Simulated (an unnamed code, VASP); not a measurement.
# Be72H143 (V_H1): VASP beside the unnamed code, part 2 of 2

Wanted: the spread between two codes on one cell, functional and k mesh. The cell is taken from a series of runs on this material, whose earlier steps may have relaxed, scaled, displaced or heated it; both programs get it as it stands.

VASP 6.6.1 and the unnamed code.

So far: The starting structure; the unnamed code: single point, PBEsol.

## (3) VASP: single point, PBEsol

Level of this step: PBEsol, spin-polarised from a ferromagnetic start; plane waves and PAW (Be, H) (VASP).

The same cell, functional, mesh and smearing now go to VASP, with its own data sets.

Lines of VASP's logs that name or quote its potential files are left out.

The input, INCAR:

```
SYSTEM = Be72H143
PREC = Accurate
ENCUT = 520
EDIFF = 1E-06
NELM = 200
ISMEAR = -1
SIGMA = 0.01
LREAL = Auto
ALGO = Normal
GGA = PS
NBANDS = 294
ISPIN = 2
MAGMOM = 0 0 0 0 0 0 -0 0 0 0 0 0 0 0 0 -0 0 0 0 -0 -0 0 0 -0 0 0 0.11 0 0 0 0 -0 0 0 -0 -0 0.11 0 -0 -0 0 -0 0 0 0 0 0 -0 0 0 0 0 -0 0 -0 0 -0 0 0 0 0 0 0 0 0 0 0 0 0 0 -0 0 -0 -0 0 0 0 0 -0 0 -0 0 0 -0 0 -0 0 0 0 0 0 0 0 -0 -0 0 0 0 0 0 -0 -0 0 0 0 0 -0 0 0 0 0 -0 0.01 0 0 -0 0 0 0 0 -0 0 0 0 0 0.01 0 0 0 0 0 0 -0 0 0 -0 -0 0 0 -0 0 0 0 0 -0 -0 0 0 0 -0 0 -0 0.01 0 0 0 0 0 -0 0 0 -0 0.01 -0 0 -0 -0 -0 0 0 -0 0 0 0 -0 0 0 0 -0 0 -0 0 0 0 0 0 0 0 -0 0 0 0 0 -0 0 -0 0 0 0 0 0 0 0 -0 -0 0 -0 0 0 0 -0 0 -0 0 0
LORBIT = 11
LWAVE = .FALSE.
LCHARG = .FALSE.
ISIF = 2
NUPDOWN = 1
LASPH = .TRUE.
GGA_COMPAT = .FALSE.
```

The input, POSCAR:

```
Be72H143
1.0
   11.9799784523      0.0000000000      0.0000000000
    3.9933261508     -8.7573595481      7.5377721599
    3.9933261508     -8.7573595481     -7.5377721599
Be H
72 143
Direct
    0.1649183612      0.1258389957      0.3752986689
    0.1662754344      0.3751974699      0.1248664435
[... 24 atom lines left out ...]
    0.5877913207      0.4641381685      0.4145172178
[... 1 atom line left out ...]
    0.4864653945      0.3258149755      0.3390946651
[... 2 atom lines left out ...]
    0.5014939456      0.3773018243      0.6246980346
[... 4 atom lines left out ...]
    0.5262802382      0.5872155908      0.3804023462
[... 2 atom lines left out ...]
    0.5178841575      0.6607094635      0.1685151186
    0.4773332786      0.8233989112      0.3374229303
[... 4 atom lines left out ...]
    0.5162403075      0.6654349180      0.6662089149
[... 1 atom line left out ...]
    0.4078608994      0.5823027143      0.5785750620
[... 1 atom line left out ...]
    0.8336800735      0.3763780678      0.1243745569
    0.9291372721      0.4184925684      0.4155013659
[... 1 atom line left out ...]
    0.8094291889      0.3451618041      0.3334117920
[... 7 atom lines left out ...]
    0.8342223902      0.6261226767      0.3749629065
[... 2 atom lines left out ...]
    0.8506076568      0.6658698192      0.1656996706
[... 1 atom line left out ...]
    0.7388231959      0.5844720518      0.0827362619
[... 5 atom lines left out ...]
    0.7377267730      0.5850508278      0.5842193535
[... 33 atom lines left out ...]
    0.2765256419      0.5323327556      0.3782316236
[... 6 atom lines left out ...]
    0.3094933380      0.6585786280      0.6568401161
[... 7 atom lines left out ...]
    0.5484524552      0.3734577548      0.2217893752
[... 4 atom lines left out ...]
    0.4695622887      0.4059034867      0.4187557302
[... 6 atom lines left out ...]
    0.5496239166      0.3733504046      0.7196277672
[... 1 atom line left out ...]
    0.3878650590      0.4674994583      0.6268136463
    0.6117509682      0.3859720388      0.5331308140
[... 6 atom lines left out ...]
    0.4517707538      0.2839209959      0.6280661747
[... 1 atom line left out ...]
    0.5476139242      0.8685970933      0.2230695647
    0.5595409183      0.7072475264      0.3658853528
[... 2 atom lines left out ...]
    0.6414384941      0.6583585674      0.1595633061
    0.4800108996      0.8953143920      0.4150896615
    0.3552305605      0.8434530656      0.3377042000
    0.5215418969      0.5905689227      0.0869412917
    0.3864936742      0.6304829439      0.4658772613
    0.4486645669      0.7780660760      0.1345667563
    0.4529112247      0.6153292012      0.2819793281
[... 4 atom lines left out ...]
    0.6398947342      0.6605358686      0.6597991215
[... 2 atom lines left out ...]
    0.5215674098      0.5915991451      0.5876921671
[... 4 atom lines left out ...]
    0.8832030605      0.3746599296      0.2172211852
    0.8693797315      0.2270022553      0.3760814684
    0.7246173158      0.4684648237      0.1163925548
[... 2 atom lines left out ...]
    0.8118831858      0.4187419745      0.4080395801
    0.6844786370      0.3662520435      0.3338175875
[... 7 atom lines left out ...]
    0.7232096973      0.4688570453      0.6221886787
[... 15 atom lines left out ...]
    0.6947821596      0.8353726554      0.3424586134
    0.8540144777      0.5902429975      0.0899571530
    0.7241171742      0.6226184961      0.4678092124
    0.9448409301      0.5341804771      0.3797833884
[... 1 atom line left out ...]
    0.7850457532      0.6271671504      0.2819994663
[... 11 atom lines left out ...]
    0.7834751495      0.6294234053      0.7815233449
```

The input, KPOINTS:

```
Automatic mesh
0
Gamma
1 1 1
0 0 0
```

Potentials, in the order of the species: Be and H (PBE family, release 64).

Run with:

```bash
$ export OMP_NUM_THREADS=3
$ mpirun -np 1 vasp_gam
```

Numbers of over 12 decimals in the logs are rounded to 6 here.

The log of the run:

```text
[banner, memory and clock lines left out]
running    1 mpi-ranks, on    1 nodes
[...]
Offloading initialized ...    1 GPUs detected
[...]
|                                                                             |
|               ----> ADVICE to this user running VASP <----                  |
|                                                                             |
|     You enforced a specific xc type in the INCAR file but a different       |
|     [... a line on the potential file left out ...]
|     I HOPE YOU KNOW WHAT YOU ARE DOING!                                     |
|                                                                             |

 LDA part: xc-table for (Slater+PW92), standard interpolation
 POSCAR, INCAR and KPOINTS ok, starting setup
[...]
entering main loop
       N       E                     dE             d eps       ncg     rms          rms(c)
DAV:   1     0.988106466090E+03    0.98811E+03   -0.11916E+05  1176   0.859E+02
DAV:   2    -0.572289460702E+03   -0.15604E+04   -0.12918E+04  1752   0.181E+02
DAV:   3    -0.792305903828E+03   -0.22002E+03   -0.21515E+03  1496   0.578E+01
DAV:   4    -0.797087113331E+03   -0.47812E+01   -0.47699E+01  1512   0.921E+00
[...]
DAV:  15    -0.759683201688E+03   -0.10457E-04   -0.98824E-06  1320   0.523E-03    0.431E-03
DAV:  16    -0.759683203580E+03   -0.18917E-05   -0.30808E-06  1344   0.264E-03    0.200E-03
DAV:  17    -0.759683203739E+03   -0.15920E-06   -0.28742E-07   704   0.913E-04
   1 F= -.75968320E+03 E0= -.75968320E+03  d E =-.135548E-11  mag=     1.0000
```

From OUTCAR (step 3):

```text
 magnetization (x)
# of ion       s       p       d       tot
------------------------------------------
    1        0.000   0.000   0.000   0.000
    2       -0.000   0.000   0.000   0.000
    3        0.000   0.000   0.000   0.000
    4       -0.000   0.000   0.000   0.000
    5        0.000   0.000   0.000   0.000
    6        0.000   0.000   0.000   0.000
[...]
213       -0.000   0.000   0.000  -0.000
  214        0.000  -0.000   0.000   0.000
  215        0.000   0.000   0.000   0.000
--------------------------------------------------
tot          0.356   0.596   0.000   0.952
```

The run ends at a pressure of 0.39 GPa, with forces up to 14 eV/Å.

## (4) Comparison

Known differences besides the potentials themselves: VASP starts from the moments at which the unnamed code ended; the cutoff is 420 eV in the unnamed code and 520 eV in VASP (PREC = Accurate, projectors in real space); the unnamed code makes its cores anew for this functional, VASP keeps those of its PBE data sets; site moments are counted in spheres of each program's own size. Total energies have different zeros and are not compared.

Compared:

| quantity | unnamed code | VASP | difference |
| --- | --- | --- | --- |
| total moment, fixed by the input (μB) | 1.00 | 1.00 | 0.00 |
| moment on Be27 (μB) | 0.11 | 0.43 | -0.32 |
| moment on Be37 (μB) | 0.11 | 0.43 | -0.32 |

Forces on 8 of the 215 atoms, those with the largest forces and the largest differences (eV/Å; atoms numbered as in POSCAR):

| atom | unnamed code x, y, z | VASP x, y, z |
| --- | --- | --- |
| Be27 | 2.183, 7.544, -11.304 | 2.196, 7.573, -11.339 |
| Be37 | -4.541, -7.415, 10.929 | -4.545, -7.439, 10.968 |
| H122 | 0.591, -0.464, 0.315 | 0.604, -0.465, 0.313 |
| H126 | 1.092, -0.406, 0.463 | 1.094, -0.414, 0.462 |
| H136 | -0.109, 0.131, 0.899 | -0.101, 0.137, 0.901 |
| H153 | 0.704, 0.859, -0.006 | 0.697, 0.860, 0.004 |
| H155 | 0.700, -0.239, -0.803 | 0.694, -0.244, -0.810 |
| H174 | -0.204, -0.869, 0.261 | -0.214, -0.870, 0.259 |

The forces differ by 6.1 meV/Å r.m.s., which is 0.8 % of the r.m.s. force of 0.785 eV/Å (both taken over all components). The total moments and the pattern agree; the site moments differ because the programs count them in spheres of different size.

## (5) Outcome

```
r.m.s. force difference (single point, PBEsol) : 0.78 % of the r.m.s. force
```

In words: The r.m.s. force difference is 0.78 % of the r.m.s. force (single point, PBEsol), within the 3 % picked in this series as the mark of a large difference. Such differences can come from data sets, numerical settings and the points named under the comparisons, not from the functional's error against experiment.

[Lines on the potential files, build, host, timing and source positions are cut from VASP's logs without a mark.]

[Logs are printed without paths, hosts, clocks, repeated set-up lines and the standing remarks that a program may print on its own settings, such as how far it seeks lower states.]

[Hosts, paths, dates, database ids (printed as entryN), source tags and the programs' standing remarks are cut or masked in the printed files.]

[VASP runs that did not converge can be left out without a line of their own.]
